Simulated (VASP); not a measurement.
# Li3Au (Fm-3m) in VASP: further runs

Li3Au is run at these levels: PBEsol; tasks: single point.

Everything below comes from runs of VASP 6.6.1. Logs are shortened: lines on timing, memory, paths and dates and some standing lists are left out, and cuts for length are marked.

## Step 1: The cell of the first run

The structure is cubic, space group Fm-3m (No. 225). The conventional cell has a = 6.260 Å, b = 6.260 Å, c = 6.260 Å, α = 90.00°, β = 90.00°, γ = 90.00°. Within 3.6 Å of Li (site symmetry -43m) lie 10 Li at 2.71 to 3.13 Å and 4 Au at 2.71 Å. Li (site symmetry m-3m) has 8 Li at 2.71 Å and 6 Au at 3.13 Å within 3.6 Å. Au (site symmetry m-3m) has 14 Li at 2.71 to 3.13 Å within 3.6 Å.

## Step 2: Single point, PBEsol (volume scaled by 0.98)

The input, INCAR:

```
SYSTEM = Li3Au
ALGO = Normal
EDIFF = 1E-6
ENCUT = 520
GGA = PS
ISIF = 2
ISMEAR = -1
LASPH = .TRUE.
LCHARG = .FALSE.
LREAL = .FALSE.
LWAVE = .FALSE.
NBANDS = 18
NELM = 60
PREC = Accurate
SIGMA = 0.03
```

The input, KPOINTS:

```
k-points
0
G
  10 10 10
  0 0 0
```

The input, POSCAR:

```
Li3Au
1.0
    0.0000000000      3.1298517118      3.1298517118
    3.1298517118      0.0000000000      3.1298517118
    3.1298517118      3.1298517118      0.0000000000
Li Au
3 1
Direct
    0.2500000000      0.2500000000      0.2500000000
    0.7500000000      0.7500000000      0.7500000000
    0.5000000000      0.5000000000      0.5000000000
    0.0000000000      0.0000000000      0.0000000000
```

Potentials or basis: VASP PAW PBE potentials, release 64 (Li_sv, Au).

Launch:

```bash
$ cat potpaw_PBE.64/Li_sv/POTCAR potpaw_PBE.64/Au/POTCAR > POTCAR
$ mpirun -np 1 vasp_std > vasp.out
```

OUTCAR:

```text
SYSTEM = Li3Au
   EDIFF = 1E-6
   ENCUT = 520
   GGA = PS
   ISIF = 2
   ISMEAR = -1
   LASPH = .TRUE.
   LREAL = .FALSE.
   NELM = 60
   PREC = Accurate

 ion  position               nearest neighbor table
   1  0.250  0.250  0.250-   4 2.71   4 2.71   4 2.71   4 2.71
   2  0.750  0.750  0.750-   4 2.71   4 2.71   4 2.71   4 2.71
   3  0.500  0.500  0.500-
   4  0.000  0.000  0.000-   2 2.71   2 2.71   2 2.71   1 2.71   2 2.71   1 2.71   1 2.71   1 2.71

  LATTYP: Found a face centered cubic cell.
 ALAT       =     6.2597034236

  Lattice vectors:

 A1 = (   0.0000000000,   3.1298517118,   3.1298517118)
 A2 = (   3.1298517118,   0.0000000000,   3.1298517118)
 A3 = (   3.1298517118,   3.1298517118,   0.0000000000)

Analysis of symmetry for initial positions (statically):
=====================================================================
 Subroutine PRICEL returns:
 Original cell was already a primitive cell.

 Routine SETGRP: Setting up the symmetry group for a
 face centered cubic supercell.

 Subroutine GETGRP returns: Found 48 space group operations
 (whereof 48 operations were pure point group operations)
 out of a pool of 48 trial point group operations.

The static configuration has the point symmetry O_h .

Analysis of symmetry for dynamics (positions and initial velocities):
=====================================================================
 Subroutine PRICEL returns:
 Original cell was already a primitive cell.

 Routine SETGRP: Setting up the symmetry group for a
 face centered cubic supercell.

 Subroutine GETGRP returns: Found 48 space group operations
 (whereof 48 operations were pure point group operations)
 out of a pool of 48 trial point group operations.

The dynamic configuration has the point symmetry O_h .

 Subroutine INISYM returns: Found 48 space group operations
 (whereof 48 operations are pure point group operations),
 and found     1 'primitive' translations

----------------------------------------------------------------------------------------

                                     Primitive cell

  volume of cell :      61.3199

  direct lattice vectors                    reciprocal lattice vectors
     0.000000000  3.129851712  3.129851712    -0.159751977  0.159751977  0.159751977
     3.129851712  0.000000000  3.129851712     0.159751977 -0.159751977  0.159751977
     3.129851712  3.129851712  0.000000000     0.159751977  0.159751977 -0.159751977

  length of vectors
     4.426278739  4.426278739  4.426278739     0.276698542  0.276698542  0.276698542

  position of ions in fractional coordinates (direct lattice)
     0.250000000  0.250000000  0.250000000
     0.750000000  0.750000000  0.750000000
     0.500000000  0.500000000  0.500000000
     0.000000000  0.000000000  0.000000000

  ion indices of the primitive-cell ions
   primitive index   ion index
                 1           1
                 2           2
                 3           3
                 4           4

----------------------------------------------------------------------------------------

 KPOINTS: k-points

Automatic generation of k-mesh.
 Grid dimensions read from file:
 generate k-points for:   10   10   10

 Generating k-lattice:

  Cartesian coordinates                     Fractional coordinates (reciprocal lattice)
    -0.015975198  0.015975198  0.015975198     0.100000000  0.000000000  0.000000000
     0.015975198 -0.015975198  0.015975198     0.000000000  0.100000000  0.000000000
     0.015975198  0.015975198 -0.015975198     0.000000000  0.000000000  0.100000000

  Length of vectors
     0.027669854  0.027669854  0.027669854

  Shift w.r.t. Gamma in fractional coordinates (k-lattice)
     0.000000000  0.000000000  0.000000000

 Subroutine IBZKPT returns following result:
 ===========================================

 Found     47 irreducible k-points:

 Following reciprocal coordinates:
            Coordinates               Weight
  0.000000  0.000000  0.000000      1.000000
  0.100000  0.000000  0.000000      8.000000
  0.200000  0.000000  0.000000      8.000000
  0.300000  0.000000  0.000000      8.000000
  0.400000  0.000000  0.000000      8.000000
  0.500000  0.000000  0.000000      4.000000
[... 16 lines left out ...]
  0.300000  0.300000  0.000000      6.000000
  0.400000  0.300000  0.000000     24.000000
 [... further k-points ...]
   k-points           NKPTS =     47   k-points in BZ     NKDIM =     47   number of bands    NBANDS=     18
   number of dos      NEDOS =    301   number of ions     NIONS =      4
   total plane-waves  NPLWV =  46656
   dimension x,y,z NGX =    36 NGY =   36 NGZ =   36
   dimension x,y,z NGXF=    72 NGYF=   72 NGZF=   72
   ions per type =               3   1
   NGX,Y,Z   is equivalent  to a cutoff of  13.52, 13.52, 13.52 a.u.
   NGXF,Y,Z  is equivalent  to a cutoff of  27.04, 27.04, 27.04 a.u.
 SYSTEM =  Li3Au
   PREC   = accura    normal or accurate (medium, high low for compatibility)
   ISTART =      0    job   : 0-new  1-cont  2-samecut
   ICHARG =      2    charge: 1-file 2-atom 10-const
   ISPIN  =      1    spin polarized calculation?
   LNONCOLLINEAR =      F non collinear calculations
   LSORBIT =      F    spin-orbit coupling
   LASPH  =      T    aspherical Exc in radial PAW
   ENCUT  =  520.0 eV  38.22 Ry    6.18 a.u.   8.23  8.23  8.23*2*pi/ulx,y,z
   NELM   =     60;   NELMIN=  2; NELMDL= -5     # of ELM steps
   EDIFF  = 0.1E-05   stopping-criterion for ELM
   LREAL  =      F    real-space projection
   EDIFFG = 0.1E-04   stopping-criterion for IOM
   NSW    =      0    number of steps for IOM
   IBRION =     -1    ionic relax: 0-MD 1-quasi-New 2-CG
   NFREE  =      0    steps in history (QN), initial steepest desc. (CG)
   ISIF   =      2    stress and relaxation
   ISYM   =      2    0-nonsym 1-usesym 2-fastsym
   POTIM  = 0.5000    time-step for ionic-motion
   TEBEG  =    0.0;   TEEND  =   0.0 temperature during run
   PSTRESS=    0.0 pullay stress
   NELECT =      20.0000    total number of electrons
   NUPDOWN=      -1.0000    fix difference up-down
   EMIN   =  10.00;   EMAX   =-10.00  energy-range for DOS
   EFERMI =   0.00;   METHOD = LEGACY
   ISMEAR =    -1;   SIGMA  =   0.03  broadening in eV -4-tet -1-fermi 0-gaus
   EFERMI_NEDOS =   21; number of points for ismear=-14 and -15
   IALGO  =     38    algorithm
   IMIX   =      4    mixing-type and parameters
     AMIX     =   0.40;   BMIX     =  1.00
     AMIX_MAG =   1.60;   BMIX_MAG =  1.00
  volume/ion in A,a.u.               =      15.33       103.45
  Fermi-wavevector in a.u.,A,eV,Ry     =   1.126897  2.129527 17.278010  1.269898
  Thomas-Fermi vector in A             =   2.263581
   LORBIT       =      0    0 simple, 1 ext, 2 COOP (PROOUT), +10 PAW based schemes
   GGA     = PS    functional components
   LHFCALC =     F    Hartree Fock is set to
   AEXX    =    0.0000 exact exchange contribution
   IVDW    =     0    specifies the selected vdW correction
   LEPSILON=     F    determine dielectric tensor
   LRPA    =     F    only Hartree local field effects (RPA)
 non-spin polarized calculation
  energy-cutoff  :      520.00
  volume of cell :       61.32
 maximum number of plane-waves:      1676
 NGX is ok and might be reduce to    36
   NGX = 17   NGY = 17   NGZ = 17

 number of electron      20.0000018 magnetization

 Free energy of the ion-electron system (eV)
  ---------------------------------------------------
  ext. energy  EPLUGINS =         0.00000000
  ---------------------------------------------------
  free energy    TOTEN  =       -11.30126333 eV

  energy without entropy =      -11.29830613  energy(sigma->0) =      -11.29978473

 E-fermi :   3.6325     XC(G=0):  -9.2635

 val. band max:        3.6215870847   @ k =   0.5000   0.4000   0.0000
 cond. band min:       3.6958146673   @ k =   0.5000   0.5000   0.0000
 fundamental gap:      0.0742275826
 Fermi energy:         3.6325279371

 k-point     1 :       0.0000    0.0000    0.0000
  band No.  band energies     occupation
      1     -42.0695      2.00000
      2     -41.4876      2.00000
      3     -41.4731      2.00000
      4      -2.3736      2.00000
      5      -0.8629      2.00000
      6      -0.8629      2.00000
[... 10 lines left out ...]
     17      10.4487      0.00000
     18      10.4487      0.00000

 k-point     2 :       0.1000    0.0000    0.0000
  band No.  band energies     occupation
      1     -42.0694      2.00000
      2     -41.4874      2.00000
      3     -41.4735      2.00000
      4      -2.2842      2.00000
      5      -0.8545      2.00000
      6      -0.8425      2.00000
[... 10 lines left out ...]
     17      10.2913      0.00000
     18      10.5330      0.00000

 k-point     3 :       0.2000    0.0000    0.0000
  band No.  band energies     occupation
      1     -42.0690      2.00000
      2     -41.4865      2.00000
      3     -41.4746      2.00000
      4      -2.0306      2.00000
      5      -0.8145      2.00000
      6      -0.8029      2.00000
[... 10 lines left out ...]
     17      10.8925      0.00000
     18      10.8926      0.00000

 k-point     4 :       0.3000    0.0000    0.0000
  band No.  band energies     occupation
      1     -42.0684      2.00000
      2     -41.4850      2.00000
      3     -41.4762      2.00000
      4      -1.6880      2.00000
      5      -0.7935      2.00000
      6      -0.7935      2.00000
[... 375 lines left out ...]
      4      -1.5234      2.00000
      5      -0.7778      2.00000
      6      -0.7681      2.00000
[... 10 lines left out ...]
     17      11.4331      0.00000
     18      13.7474      0.00000

 k-point    23 :       0.3000    0.3000    0.0000
  band No.  band energies     occupation
      1     -42.0681      2.00000
      2     -41.4851      2.00000
      3     -41.4765      2.00000
      4      -1.4640      2.00000
      5      -0.8541      2.00000
      6      -0.5865      2.00000
[... 10 lines left out ...]
     17      14.8545      0.00000
     18      14.8574      0.00000

 k-point    24 :       0.4000    0.3000    0.0000
  band No.  band energies     occupation
      1     -42.0678      2.00000
      2     -41.4843      2.00000
      3     -41.4775      2.00000
      4      -1.2782      2.00000
      5      -0.8359      2.00000
      6      -0.5969      2.00000
[... 10 lines left out ...]
     17      14.6692      0.00000
     18      15.5983      0.00000

 [... further k-points ...]
[... 5 lines left out ...]
  --------------------------------------------------------------------------------------
  -------------------------------------------------------------------------------------
  Total       -0.3182064     -0.3182064     -0.3182064     -0.0000000     -0.0000000      0.0000000
  in kB       -8.3141562     -8.3141562     -8.3141562     -0.0000000     -0.0000000      0.0000000
  external PRESSURE =      -8.3141562 kB  Pullay stress =       0.0000000 kB

 VOLUME and BASIS-vectors are now :
 -----------------------------------------------------------------------------
  energy-cutoff  :      520.00
  volume of cell :       61.32
      direct lattice vectors                 reciprocal lattice vectors
     0.000000000  3.129851712  3.129851712    -0.159751977  0.159751977  0.159751977
     3.129851712  0.000000000  3.129851712     0.159751977 -0.159751977  0.159751977
     3.129851712  3.129851712  0.000000000     0.159751977  0.159751977 -0.159751977

 POSITION                                       TOTAL-FORCE (eV/Angst)
 -----------------------------------------------------------------------------------
      1.56493      1.56493      1.56493        -0.000000     -0.000000     -0.000000
      4.69478      4.69478      4.69478         0.000000      0.000000      0.000000
      3.12985      3.12985      3.12985         0.000000      0.000000      0.000000
      0.00000      0.00000      0.00000         0.000000      0.000000      0.000000
 -----------------------------------------------------------------------------------
    total drift:                               -0.000000      0.000000      0.000000

  FREE ENERGIE OF THE ION-ELECTRON SYSTEM (eV)
  ---------------------------------------------------
  free  energy   TOTEN  =       -11.3012633324 eV

  energy  without entropy=      -11.2983061291  energy(sigma->0) =      -11.29978473
```

It took 1.8 min on 1 thread of AMD EPYC 7R13, shared host; peak memory 0.2 GiB.

Results:

| Property | Result |
| --- | --- |
| Free energy | -11.3013 eV |
| Band gap on the k mesh | zero (band 10 reaches 7.68 eV, above the bottom of band 11 at 2.98 eV) |

Caveat: the cutoff is under 1.25 times the usual one of these potentials, so pressure, stress and relaxed cells hold a basis-set (Pulay) error; the PAW data sets were made with another functional, which shifts forces and pressure a little; spin-orbit coupling is left out, which moves the levels of the heavy elements.

(Continued in part 2 of 2.)
